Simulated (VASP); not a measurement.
# Tc3Mo (Pm-3m) in VASP: a series of runs

Runs on Tc3Mo. Level: PBEsol. Tasks: single point.

All numbers are computed with VASP 6.6.1; they aren't measurements. Logs are shortened: lines on timing, memory, paths and dates and some standing lists are left out, and cuts for length are marked.

### 1 The cell of the first run

Symmetry: Pm-3m, No. 221, cubic system. The conventional cell has a = 3.914 Å, b = 3.914 Å, c = 3.914 Å, α = 90.00°, β = 90.00°, γ = 90.00°. Tc (site symmetry 4/mmm) has 8 Tc at 2.77 Å and 4 Mo at 2.77 Å within 3.6 Å. Within 3.6 Å of Mo (site symmetry m-3m) lie 12 Tc at 2.77 Å.

### 2 Single point, PBEsol

INCAR reads:

```
ALGO = Normal
EDIFF = 1E-6
ENCUT = 520
GGA = PS
ISIF = 2
ISMEAR = -1
LASPH = True
LCHARG = False
LREAL = False
LWAVE = False
NBANDS = 34
NELM = 100
PREC = Accurate
SIGMA = 0.05
```

KPOINTS reads:

```
k-points
0
Gamma
  7 7 7
```

POSCAR reads:

```
Tc3Mo
1.0
    3.9143190000      0.0000000000      0.0000000000
    0.0000000000      3.9143190000      0.0000000000
    0.0000000000      0.0000000000      3.9143190000
Tc Mo
3 1
Direct
    0.0000000000      0.5000000000      0.5000000000
    0.5000000000      0.0000000000      0.5000000000
    0.5000000000      0.5000000000      0.0000000000
    0.0000000000      0.0000000000      0.0000000000
```

Potentials or basis: VASP PAW PBE potentials, release 64 (Tc_pv, Mo_sv).

Started as:

```sh
$ cat potpaw_PBE.64/Tc_pv/POTCAR potpaw_PBE.64/Mo_sv/POTCAR > POTCAR
$ mpirun -np 1 vasp_std > vasp.out
```

OUTCAR:

```text
EDIFF = 1E-6
   ENCUT = 520
   GGA = PS
   ISIF = 2
   ISMEAR = -1
   LASPH = True
   LREAL = False
   NELM = 100
   PREC = Accurate

 ion  position               nearest neighbor table
   1  0.000  0.500  0.500-   2 2.77   3 2.77   4 2.77   3 2.77   4 2.77   2 2.77   4 2.77   4 2.77
                             2 2.77   3 2.77   3 2.77   2 2.77
   2  0.500  0.000  0.500-   1 2.77   3 2.77   4 2.77   3 2.77   4 2.77   1 2.77   3 2.77   3 2.77
                             1 2.77   4 2.77   4 2.77   1 2.77
   3  0.500  0.500  0.000-   1 2.77   2 2.77   4 2.77   1 2.77   2 2.77   2 2.77   4 2.77   2 2.77
                             1 2.77   4 2.77   1 2.77   4 2.77
   4  0.000  0.000  0.000-   1 2.77   2 2.77   3 2.77   1 2.77   2 2.77   1 2.77   3 2.77   1 2.77
                             2 2.77   3 2.77   2 2.77   3 2.77

  LATTYP: Found a simple cubic cell.
 ALAT       =     3.9143190000

  Lattice vectors:

 A1 = (   3.9143190000,   0.0000000000,   0.0000000000)
 A2 = (   0.0000000000,   3.9143190000,   0.0000000000)
 A3 = (   0.0000000000,   0.0000000000,   3.9143190000)

Analysis of symmetry for initial positions (statically):
=====================================================================
 Subroutine PRICEL returns:
 Original cell was already a primitive cell.

 Routine SETGRP: Setting up the symmetry group for a
 simple cubic supercell.

 Subroutine GETGRP returns: Found 48 space group operations
 (whereof 48 operations were pure point group operations)
 out of a pool of 48 trial point group operations.

The static configuration has the point symmetry O_h .

Analysis of symmetry for dynamics (positions and initial velocities):
=====================================================================
 Subroutine PRICEL returns:
 Original cell was already a primitive cell.

 Routine SETGRP: Setting up the symmetry group for a
 simple cubic supercell.

 Subroutine GETGRP returns: Found 48 space group operations
 (whereof 48 operations were pure point group operations)
 out of a pool of 48 trial point group operations.

The dynamic configuration has the point symmetry O_h .

 Subroutine INISYM returns: Found 48 space group operations
 (whereof 48 operations are pure point group operations),
 and found     1 'primitive' translations

----------------------------------------------------------------------------------------

                                     Primitive cell

  volume of cell :      59.9748

  direct lattice vectors                    reciprocal lattice vectors
     3.914319000  0.000000000  0.000000000     0.255472280  0.000000000  0.000000000
     0.000000000  3.914319000  0.000000000     0.000000000  0.255472280  0.000000000
     0.000000000  0.000000000  3.914319000     0.000000000  0.000000000  0.255472280

  length of vectors
     3.914319000  3.914319000  3.914319000     0.255472280  0.255472280  0.255472280

  position of ions in fractional coordinates (direct lattice)
     0.000000000  0.500000000  0.500000000
     0.500000000  0.000000000  0.500000000
     0.500000000  0.500000000  0.000000000
     0.000000000  0.000000000  0.000000000

  ion indices of the primitive-cell ions
   primitive index   ion index
                 1           1
                 2           2
                 3           3
                 4           4

----------------------------------------------------------------------------------------

 KPOINTS: k-points

Automatic generation of k-mesh.
 Grid dimensions read from file:
 generate k-points for:    7    7    7

 Generating k-lattice:

  Cartesian coordinates                     Fractional coordinates (reciprocal lattice)
     0.036496040  0.000000000  0.000000000     0.142857143  0.000000000  0.000000000
     0.000000000  0.036496040  0.000000000     0.000000000  0.142857143  0.000000000
     0.000000000  0.000000000  0.036496040     0.000000000  0.000000000  0.142857143

  Length of vectors
     0.036496040  0.036496040  0.036496040

  Shift w.r.t. Gamma in fractional coordinates (k-lattice)
     0.000000000  0.000000000  0.000000000

 Subroutine IBZKPT returns following result:
 ===========================================

 Found     20 irreducible k-points:

 Following reciprocal coordinates:
            Coordinates               Weight
  0.000000  0.000000  0.000000      1.000000
  0.142857  0.000000  0.000000      6.000000
  0.285714  0.000000  0.000000      6.000000
  0.428571  0.000000  0.000000      6.000000
  0.142857  0.142857  0.000000     12.000000
  0.285714  0.142857  0.000000     24.000000
[... 12 lines left out ...]
  0.428571  0.428571  0.285714     24.000000
  0.428571  0.428571  0.428571      8.000000
   k-points           NKPTS =     20   k-points in BZ     NKDIM =     20   number of bands    NBANDS=     34
   number of dos      NEDOS =    301   number of ions     NIONS =      4
   total plane-waves  NPLWV =  27000
   dimension x,y,z NGX =    30 NGY =   30 NGZ =   30
   dimension x,y,z NGXF=    60 NGYF=   60 NGZF=   60
   ions per type =               3   1
   NGX,Y,Z   is equivalent  to a cutoff of  12.74, 12.74, 12.74 a.u.
   NGXF,Y,Z  is equivalent  to a cutoff of  25.48, 25.48, 25.48 a.u.
 SYSTEM =  unknown system
   PREC   = accura    normal or accurate (medium, high low for compatibility)
   ISTART =      0    job   : 0-new  1-cont  2-samecut
   ICHARG =      2    charge: 1-file 2-atom 10-const
   ISPIN  =      1    spin polarized calculation?
   LNONCOLLINEAR =      F non collinear calculations
   LSORBIT =      F    spin-orbit coupling
   LASPH  =      T    aspherical Exc in radial PAW
   ENCUT  =  520.0 eV  38.22 Ry    6.18 a.u.   7.28  7.28  7.28*2*pi/ulx,y,z
   NELM   =    100;   NELMIN=  2; NELMDL= -5     # of ELM steps
   EDIFF  = 0.1E-05   stopping-criterion for ELM
   LREAL  =      F    real-space projection
[... 7 lines left out ...]
   TEBEG  =    0.0;   TEEND  =   0.0 temperature during run
   PSTRESS=    0.0 pullay stress
   NELECT =      53.0000    total number of electrons
   NUPDOWN=      -1.0000    fix difference up-down
   EMIN   =  10.00;   EMAX   =-10.00  energy-range for DOS
   EFERMI =   0.00;   METHOD = LEGACY
   ISMEAR =    -1;   SIGMA  =   0.05  broadening in eV -4-tet -1-fermi 0-gaus
   EFERMI_NEDOS =   21; number of points for ismear=-14 and -15
   IALGO  =     38    algorithm
   IMIX   =      4    mixing-type and parameters
     AMIX     =   0.40;   BMIX     =  1.00
     AMIX_MAG =   1.60;   BMIX_MAG =  1.00
  volume/ion in A,a.u.               =      14.99       101.18
  Fermi-wavevector in a.u.,A,eV,Ry     =   1.571004  2.968767 33.579899  2.468053
  Thomas-Fermi vector in A             =   2.672653
   LORBIT       =      0    0 simple, 1 ext, 2 COOP (PROOUT), +10 PAW based schemes
   GGA     = PS    functional components
   LHFCALC =     F    Hartree Fock is set to
   AEXX    =    0.0000 exact exchange contribution
   IVDW    =     0    specifies the selected vdW correction
   LEPSILON=     F    determine dielectric tensor
   LRPA    =     F    only Hartree local field effects (RPA)
 non-spin polarized calculation
  energy-cutoff  :      520.00
  volume of cell :       59.97
 maximum number of plane-waves:      1630
 NGX is ok and might be reduce to    30
   NGX = 15   NGY = 15   NGZ = 15

 number of electron      52.9999980 magnetization

 Free energy of the ion-electron system (eV)
  ---------------------------------------------------
  ext. energy  EPLUGINS =         0.00000000
  ---------------------------------------------------
  free energy    TOTEN  =       -45.00683032 eV

  energy without entropy =      -44.96242914  energy(sigma->0) =      -44.98462973

 E-fermi :  12.0428     XC(G=0): -13.6932

 val. band max:       12.0354581273   @ k =   0.4286   0.0000   0.0000
 cond. band min:      12.0632151152   @ k =   0.4286   0.2857   0.1429
 fundamental gap:      0.0277569879
 Fermi energy:        12.0427606240

 k-point     1 :       0.0000    0.0000    0.0000
  band No.  band energies     occupation
      1     -48.5792      2.00000
      2     -27.0305      2.00000
      3     -27.0305      2.00000
      4     -27.0305      2.00000
      5     -26.5271      2.00000
      6     -26.5271      2.00000
[... 26 lines left out ...]
     33      15.9392      0.00000
     34      15.9392      0.00000

 k-point     2 :       0.1429    0.0000    0.0000
  band No.  band energies     occupation
      1     -48.5793      2.00000
      2     -27.0074      2.00000
      3     -27.0074      2.00000
      4     -26.9936      2.00000
      5     -26.5349      2.00000
      6     -26.5349      2.00000
[... 26 lines left out ...]
     33      15.3747      0.00000
     34      15.4256      0.00000

 k-point     3 :       0.2857    0.0000    0.0000
  band No.  band energies     occupation
      1     -48.5794      2.00000
      2     -26.9467      2.00000
      3     -26.9467      2.00000
      4     -26.8897      2.00000
      5     -26.5634      2.00000
      6     -26.5634      2.00000
[... 26 lines left out ...]
     33      14.8396      0.00000
     34      15.4280      0.00000

 k-point     4 :       0.4286    0.0000    0.0000
  band No.  band energies     occupation
      1     -48.5795      2.00000
      2     -26.8815      2.00000
      3     -26.8815      2.00000
      4     -26.7399      2.00000
      5     -26.6068      2.00000
      6     -26.6068      2.00000
[... 26 lines left out ...]
     33      14.4915      0.00000
     34      15.4299      0.00000

 k-point     5 :       0.1429    0.1429    0.0000
  band No.  band energies     occupation
      1     -48.5793      2.00000
      2     -27.0114      2.00000
      3     -26.9843      2.00000
      4     -26.9379      2.00000
      5     -26.5756      2.00000
      6     -26.5403      2.00000
[... 473 lines left out ...]
 k-point    18 :       0.4286    0.2857    0.2857
  band No.  band energies     occupation
      1     -48.5784      2.00000
      2     -27.1152      2.00000
      3     -26.8829      2.00000
      4     -26.8770      2.00000
      5     -26.8191      2.00000
      6     -26.5220      2.00000
[... 26 lines left out ...]
     33      15.2588      0.00000
     34      15.2694      0.00000

 k-point    19 :       0.4286    0.4286    0.2857
  band No.  band energies     occupation
      1     -48.5780      2.00000
      2     -27.1649      2.00000
      3     -26.9451      2.00000
      4     -26.8957      2.00000
      5     -26.8883      2.00000
      6     -26.4287      2.00000
[... 26 lines left out ...]
     33      15.0964      0.00000
     34      15.4341      0.00000

 k-point    20 :       0.4286    0.4286    0.4286
  band No.  band energies     occupation
      1     -48.5775      2.00000
      2     -27.2370      2.00000
      3     -26.9645      2.00000
      4     -26.9645      2.00000
      5     -26.9612      2.00000
      6     -26.3284      2.00000
[... 26 lines left out ...]
     33      15.4279      0.00000
     34      15.4281      0.00000

------------------------ aborting loop because EDIFF is reached ----------------------------------------

  FORCE on cell =-STRESS in cart. coord.  units (eV):
  Direction    XX          YY          ZZ          XY          YZ          ZX
  --------------------------------------------------------------------------------------
  -------------------------------------------------------------------------------------
  Total       -4.1988110     -4.1988110     -4.1988110     -0.0000000     -0.0000000      0.0000000
  in kB     -112.1678140   -112.1678140   -112.1678140     -0.0000000     -0.0000000      0.0000000
  external PRESSURE =    -112.1678140 kB  Pullay stress =       0.0000000 kB

 VOLUME and BASIS-vectors are now :
 -----------------------------------------------------------------------------
  energy-cutoff  :      520.00
  volume of cell :       59.97
      direct lattice vectors                 reciprocal lattice vectors
     3.914319000  0.000000000  0.000000000     0.255472280  0.000000000  0.000000000
     0.000000000  3.914319000  0.000000000     0.000000000  0.255472280  0.000000000
     0.000000000  0.000000000  3.914319000     0.000000000  0.000000000  0.255472280

 POSITION                                       TOTAL-FORCE (eV/Angst)
 -----------------------------------------------------------------------------------
      0.00000      1.95716      1.95716         0.000000      0.000000      0.000000
      1.95716      0.00000      1.95716         0.000000      0.000000      0.000000
      1.95716      1.95716      0.00000         0.000000      0.000000      0.000000
      0.00000      0.00000      0.00000         0.000000      0.000000      0.000000
 -----------------------------------------------------------------------------------
    total drift:                                0.000000      0.000000     -0.000000

  FREE ENERGIE OF THE ION-ELECTRON SYSTEM (eV)
  ---------------------------------------------------
  free  energy   TOTEN  =       -45.0068303152 eV

  energy  without entropy=      -44.9624291399  energy(sigma->0) =      -44.98462973
```

Run time: 16 s. Hardware: 1 thread of Intel Xeon 6975P-C (Granite Rapids), shared host; peak memory 0.18 GiB.

What came out:

```yaml
Free_energy: -45.0068 eV
Pressure: -11.2 GPa
Band_gap_on_the_k_mesh: zero (an odd number of electrons rules out a gap without spin polarisation)
```

Levels at points of the mesh, in eV from the Fermi level:
| k point | band 22 | band 23 | band 24 | band 25 | band 26 | band 27 | band 28 | band 29 | band 30 | band 31 |
| --- | --- | --- | --- | --- | --- | --- | --- | --- | --- | --- |
| (0.00, 0.00, 0.00) | -1.42 | -1.42 | 1.10 | 1.10 | 2.78 | 3.35 | 3.35 | 3.38 | 3.38 | 3.38 |

Caveat: the cell stands under tension; the PAW data sets were made with another functional, which shifts forces and pressure a little.

### 3 Single point, PBEsol

INCAR reads:

```
PREC = Accurate ; ENCUT = 520
EDIFF = 1E-7 ; ISMEAR = -1
SIGMA = 0.025 ; LREAL = False
LASPH = True ; NELM = 60
ALGO = Normal ; ISIF = 2
LWAVE = False ; LCHARG = False
GGA = PS ; NBANDS = 34
```

KPOINTS reads:

```
regular mesh
0
Gamma
  7 7 7
```

POSCAR is that of step 2.

Potentials or basis: VASP PAW PBE potentials, release 64 (Tc_pv, Mo_sv).

Started as:

```sh
$ cat potpaw_PBE.64/Tc_pv/POTCAR potpaw_PBE.64/Mo_sv/POTCAR > POTCAR
$ mpirun -np 1 vasp_std > vasp.out
```

Wall time 17 s (1 thread of Intel Xeon 6975P-C (Granite Rapids), shared host); peak memory 0.18 GiB.

It converged, with:

* Free energy: -44.9886 eV
* Pressure: -11.3 GPa
* Band gap on the k mesh: zero (an odd number of electrons rules out a gap without spin polarisation)

Levels at points of the mesh, in eV from the Fermi level:
| k point | band 23 | band 24 | band 25 | band 26 | band 27 | band 28 | band 29 | band 30 |
| --- | --- | --- | --- | --- | --- | --- | --- | --- |
| (0.00, 0.00, 0.00) | -1.42 | 1.10 | 1.10 | 2.78 | 3.35 | 3.35 | 3.38 | 3.38 |

Caveat: the cell stands under tension; the PAW data sets were made with another functional, which shifts forces and pressure a little.
